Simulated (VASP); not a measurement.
# K16HCl15 (a cell with a defect) in VASP: notebook, part 2 of 3

VASP 6.6.1. The steps go on from the part before.

## (3) Single point, HSE06

Contents of POSCAR:

```
K16HCl15
1.0
   -6.3783478400      6.3783478400      6.3783478400
    6.3783478400     -6.3783478400      6.3783478400
    6.3783478400      6.3783478400     -6.3783478400
K Cl H
16 15 1
Direct
    0.0000000000      0.0000000000      0.0000000000
    0.0000000000      0.2500000000      0.7500000000
    0.0000000000      0.5000000000      0.5000000000
    0.0000000000      0.7500000000      0.2500000000
    0.2500000000      0.0000000000      0.7500000000
    0.2573269540      0.2570912890      0.5002356640
    0.2570912890      0.5000000000      0.2570912890
    0.2500000000      0.7500000000      0.0000000000
    0.5000000000      0.0000000000      0.5000000000
    0.5000000000      0.2570912890      0.2570912890
    0.5000000000      0.5000000000      0.0000000000
    0.5000000000      0.7429087110      0.7429087110
    0.7500000000      0.0000000000      0.2500000000
    0.7500000000      0.2500000000      0.0000000000
    0.7429087110      0.5000000000      0.7429087110
    0.7429087110      0.7429087110      0.5000000000
    0.0000000000      0.0000000000      0.5000000000
    0.0022258400      0.2511129200      0.2511129200
    0.0000000000      0.5000000000      0.0000000000
   -0.0022258400      0.7488870800      0.7488870800
    0.2511129200      0.0022258400      0.2511129200
    0.2511129200      0.2511129200      0.0022258400
    0.2511129200      0.5000000000      0.7488870800
    0.2511129200      0.7488870800      0.5000000000
    0.5000000000      0.0000000000      0.0000000000
    0.5000000000      0.2511129200      0.7488870800
    0.5000000000      0.7488870800      0.2511129200
    0.7488870800     -0.0022258400      0.7488870800
    0.7488870800      0.2511129200      0.5000000000
    0.7488870800      0.5000000000      0.2511129200
    0.7488870800      0.7488870800     -0.0022258400
    0.4673538650      0.5000000000      0.4673538650
```

Contents of INCAR.step1:

```
  PREC = Accurate
  ENCUT = 520
  EDIFF = 1E-5
  ISMEAR = -1
  SIGMA = 0.01
  LREAL = Auto
  LASPH = T
  NELM = 100
  ALGO = Normal
  ISIF = 2
  LWAVE = T
  GGA = PE
  NBANDS = 147
  LUSENCCL = F
```

Contents of INCAR.step2:

```
  PREC = Accurate
  ENCUT = 520
  EDIFF = 1E-6
  ISMEAR = -1
  SIGMA = 0.01
  LREAL = Auto
  LASPH = T
  NELM = 100
  ALGO = Normal
  ISIF = 2
  LWAVE = F
  LCHARG = T
  GGA = PE
  LHFCALC = T
  HFSCREEN = 0.2079
  PRECFOCK = Fast
  LELF = T
  LVHAR = T
  ISTART = 1
  NBANDS = 147
  LUSENCCL = F
```

Contents of KPOINTS:

```
regular mesh
0
Gamma
  1 1 1
```

Potentials or basis: VASP PAW PBE potentials, release 64 (K_sv, Cl, H).

On the command line:

```sh
> cat potpaw_PBE.64/K_sv/POTCAR potpaw_PBE.64/Cl/POTCAR potpaw_PBE.64/H/POTCAR > POTCAR
> cp INCAR.step1 INCAR
> mpirun -np 1 vasp_gam > vasp.out
> cp INCAR.step2 INCAR
> mpirun -np 1 vasp_gam > vasp.out
```

OUTCAR:

```text
PREC = Accurate
   ENCUT = 520
   EDIFF = 1E-6
   ISMEAR = -1
   LREAL = Auto
   LASPH = T
   NELM = 100
   ISIF = 2
   GGA = PE
   LHFCALC = T
   HFSCREEN = 0.2079
   PRECFOCK = Fast
   ISTART = 1

 ion  position               nearest neighbor table
   1  0.000  0.000  0.000-  18 3.19  20 3.19  21 3.19  22 3.19  28 3.19  31 3.19
   2  0.000  0.250  0.750-  17 3.19  19 3.19  23 3.20  29 3.20  22 3.20  28 3.20
   3  0.000  0.500  0.500-  23 3.19  24 3.19  29 3.19  30 3.19  18 3.19  20 3.19
   4  0.000  0.750  0.250-  17 3.19  19 3.19  24 3.20  30 3.20  31 3.20  21 3.20
   5  0.250  0.000  0.750-  17 3.19  25 3.19  24 3.20  26 3.20  22 3.20  20 3.20
   6  0.257  0.257  0.500-  26 3.17  21 3.18  23 3.18  18 3.18
   7  0.257  0.500  0.257-  18 3.18  22 3.18  24 3.18  27 3.18
   8  0.250  0.750  0.000-  19 3.19  25 3.19  23 3.20  27 3.20  21 3.20  20 3.20
   9  0.500  0.000  0.500-  24 3.19  26 3.19  27 3.19  29 3.19  28 3.19  21 3.19
  10  0.500  0.257  0.257-  21 3.18  22 3.18  29 3.18  30 3.18
  11  0.500  0.500  0.000-  23 3.19  26 3.19  27 3.19  30 3.19  22 3.19  31 3.19
  12  0.500  0.743  0.743-  28 3.18  31 3.18  23 3.18  24 3.18
  13  0.750  0.000  0.250-  17 3.19  25 3.19  27 3.20  29 3.20  31 3.20  18 3.20
  14  0.750  0.250  0.000-  19 3.19  25 3.19  26 3.20  30 3.20  28 3.20  18 3.20
  15  0.743  0.500  0.743-  20 3.18  31 3.18  29 3.18  26 3.18
  16  0.743  0.743  0.500-  20 3.18  28 3.18  27 3.18  30 3.18
  17  0.000  0.000  0.500-   2 3.19   4 3.19   5 3.19  13 3.19
  18  0.002  0.251  0.251-   7 3.18   6 3.18   1 3.19   3 3.19  14 3.20  13 3.20
  19  0.000  0.500  0.000-   2 3.19   4 3.19   8 3.19  14 3.19
  20  0.998  0.749  0.749-  15 3.18  16 3.18   1 3.19   3 3.19   8 3.20   5 3.20
  21  0.251  0.002  0.251-  10 3.18   6 3.18   1 3.19   9 3.19   8 3.20   4 3.20
  22  0.251  0.251  0.002-   7 3.18  10 3.18   1 3.19  11 3.19   5 3.20   2 3.20
  23  0.251  0.500  0.749-  12 3.18   6 3.18  11 3.19   3 3.19   2 3.20   8 3.20
  24  0.251  0.749  0.500-   7 3.18  12 3.18   9 3.19   3 3.19   5 3.20   4 3.20
  25  0.500  0.000  0.000-   5 3.19   8 3.19  13 3.19  14 3.19
  26  0.500  0.251  0.749-   6 3.17  15 3.18  11 3.19   9 3.19  14 3.20   5 3.20
  27  0.500  0.749  0.251-   7 3.18  16 3.18  11 3.19   9 3.19  13 3.20   8 3.20
  28  0.749  0.998  0.749-  12 3.18  16 3.18   1 3.19   9 3.19  14 3.20   2 3.20
  29  0.749  0.251  0.500-  10 3.18  15 3.18   3 3.19   9 3.19  13 3.20   2 3.20
[... 216 lines left out ...]
 non-spin polarized calculation
  energy-cutoff  :      520.00
  volume of cell :     1037.97
 maximum number of plane-waves:     13990
 NGX is ok and might be reduce to    84
  NGX = 42; NGY = 42; NGZ = 42

 number of electron     249.9999991 magnetization

 Free energy of the ion-electron system (eV)
  ---------------------------------------------------
  ext. energy  EPLUGINS =         0.00000000
  ---------------------------------------------------
  free energy    TOTEN  =      -123.31692154 eV

  energy without entropy =     -123.31692154  energy(sigma->0) =     -123.31692154

 E-fermi :  -0.8347     XC(G=0):  -6.1142

 val. band max:       -1.0931002725   @ k =   0.0000   0.0000   0.0000
 cond. band min:       3.3572899836   @ k =   0.0000   0.0000   0.0000
 fundamental gap:      4.4503902560
 Fermi energy:        -0.8346696381

 k-point     1 :       0.0000    0.0000    0.0000
  band No.  band energies     occupation
      1     -32.7713      2.00000
      2     -32.5460      2.00000
      3     -32.5439      2.00000
      4     -32.5438      2.00000
      5     -32.5420      2.00000
      6     -32.4941      2.00000
[... 129 lines left out ...]
    136       5.6885      0.00000
    137       5.6905      0.00000
 [bands above 137 left out]

------------------------ aborting loop because EDIFF is reached ----------------------------------------

  FORCE on cell =-STRESS in cart. coord.  units (eV):
  Direction    XX          YY          ZZ          XY          YZ          ZX
  --------------------------------------------------------------------------------------
  -------------------------------------------------------------------------------------
  Total       -2.6990051     -2.3871503     -2.6942165      0.0000000     -0.0856527      0.0000000
  in kB       -4.1661001     -3.6847307     -4.1587085      0.0000000     -0.1322109      0.0000000
  external PRESSURE =      -4.0031798 kB  Pullay stress =       0.0000000 kB

 VOLUME and BASIS-vectors are now :
 -----------------------------------------------------------------------------
  energy-cutoff  :      520.00
  volume of cell :     1037.97
      direct lattice vectors                 reciprocal lattice vectors
    -6.378347840  6.378347840  6.378347840     0.000000000  0.078390206  0.078390206
     6.378347840 -6.378347840  6.378347840     0.078390206  0.000000000  0.078390206
     6.378347840  6.378347840 -6.378347840     0.078390206  0.078390206  0.000000000

 POSITION                                       TOTAL-FORCE (eV/Angst)
 -----------------------------------------------------------------------------------
      0.00000      0.00000      0.00000         0.027787      0.006745      0.027296
      6.37835      3.18917     -3.18917         0.001975      0.020121     -0.000010
      6.37835      0.00000      0.00000        -0.027787      0.006745      0.027296
      6.37835     -3.18917      3.18917        -0.001975      0.020121     -0.000010
      3.18917      6.37835     -3.18917        -0.000000     -0.001149     -0.000492
      3.18917      3.19218      0.09046        -0.000000     -0.081074      0.002193
[... 24 lines left out ...]
      6.36415      6.36415      3.18917        -0.046028     -0.021664     -0.000231
      3.18917      2.77272      3.18917         0.000000      0.354328      0.000110
 -----------------------------------------------------------------------------------
    total drift:                                0.000004     -0.000361      0.000237

  FREE ENERGIE OF THE ION-ELECTRON SYSTEM (eV)
  ---------------------------------------------------
  free  energy   TOTEN  =      -123.3169215443 eV

  energy  without entropy=     -123.3169215443  energy(sigma->0) =     -123.31692154
```

OSZICAR.step1:

```text
N       E                     dE             d eps       ncg     rms          rms(c)
DAV:   1     0.310296760347E+04    0.31030E+04   -0.12556E+05   302   0.160E+03
DAV:   2     0.281821863196E+03   -0.28211E+04   -0.27323E+04   425   0.418E+02
DAV:   3    -0.971124275831E+02   -0.37893E+03   -0.37766E+03   372   0.143E+02
DAV:   4    -0.110809968505E+03   -0.13698E+02   -0.13669E+02   348   0.324E+01
DAV:   5    -0.111991727390E+03   -0.11818E+01   -0.11813E+01   492   0.626E+00    0.129E+01
DAV:   6    -0.106811954862E+03    0.51798E+01   -0.11799E+01   348   0.543E+00    0.102E+01
DAV:   7    -0.106453641968E+03    0.35831E+00   -0.30889E+00   388   0.285E+00    0.657E+00
DAV:   8    -0.106691304078E+03   -0.23766E+00   -0.61142E-01   380   0.174E+00    0.105E+00
DAV:   9    -0.106697336704E+03   -0.60326E-02   -0.82222E-02   396   0.517E-01    0.402E-01
DAV:  10    -0.106714729492E+03   -0.17393E-01   -0.19018E-02   340   0.307E-01    0.169E-01
DAV:  11    -0.106717239141E+03   -0.25096E-02   -0.29853E-03   388   0.119E-01    0.580E-02
DAV:  12    -0.106717498020E+03   -0.25888E-03   -0.65210E-04   380   0.574E-02    0.281E-02
DAV:  13    -0.106717539232E+03   -0.41212E-04   -0.81003E-05   284   0.197E-02    0.161E-02
DAV:  14    -0.106717545052E+03   -0.58200E-05   -0.21686E-05   260   0.106E-02
   1 F= -.10671755E+03 E0= -.10671755E+03  d E =-.213383E-13
```

It took 3.7 min on 1 × NVIDIA H100 80GB with 1 thread of AMD EPYC 7R13 (Zen 3), shared host; peak memory 1.8 GiB.

Results:

```
Free energy            : -123.3169 eV
Pressure               : -0.4 GPa
Largest force          : 0.354 eV/Å
Band gap on the k mesh : 4.45 eV
```

Forces on the atoms (eV/Å):
```
K    0.028  0.007  0.027
K    0.002  0.020  0.000
K   -0.028  0.007  0.027
K   -0.002  0.020  0.000
K    0.000 -0.001  0.000
K    0.000 -0.081  0.002
K    0.000 -0.044 -0.001
K    0.000  0.020 -0.002
K   -0.028  0.007 -0.027
K    0.002 -0.074  0.000
K    0.028  0.007 -0.027
K   -0.002 -0.074  0.000
K    0.000 -0.001  0.000
K    0.000  0.021  0.002
K    0.000  0.090  0.001
K    0.000 -0.074 -0.002
Cl   0.000  0.000  0.000
Cl   0.000 -0.022 -0.057
Cl   0.000 -0.060  0.000
Cl   0.000 -0.022 -0.046
Cl   0.002  0.009  0.002
Cl  -0.058 -0.023  0.000
Cl  -0.002  0.009  0.002
Cl   0.058 -0.023  0.000
Cl   0.000 -0.001  0.000
Cl   0.000 -0.020  0.046
Cl   0.000 -0.023  0.057
Cl  -0.002  0.009 -0.002
Cl   0.046 -0.022  0.000
Cl   0.002  0.009 -0.002
Cl  -0.046 -0.022  0.000
H    0.000  0.354  0.000
```

Caveat: the k points lie up to 0.70 Å⁻¹ apart; the PAW data sets were made with another functional, which shifts forces and pressure a little.

[end of part 2 of 3]
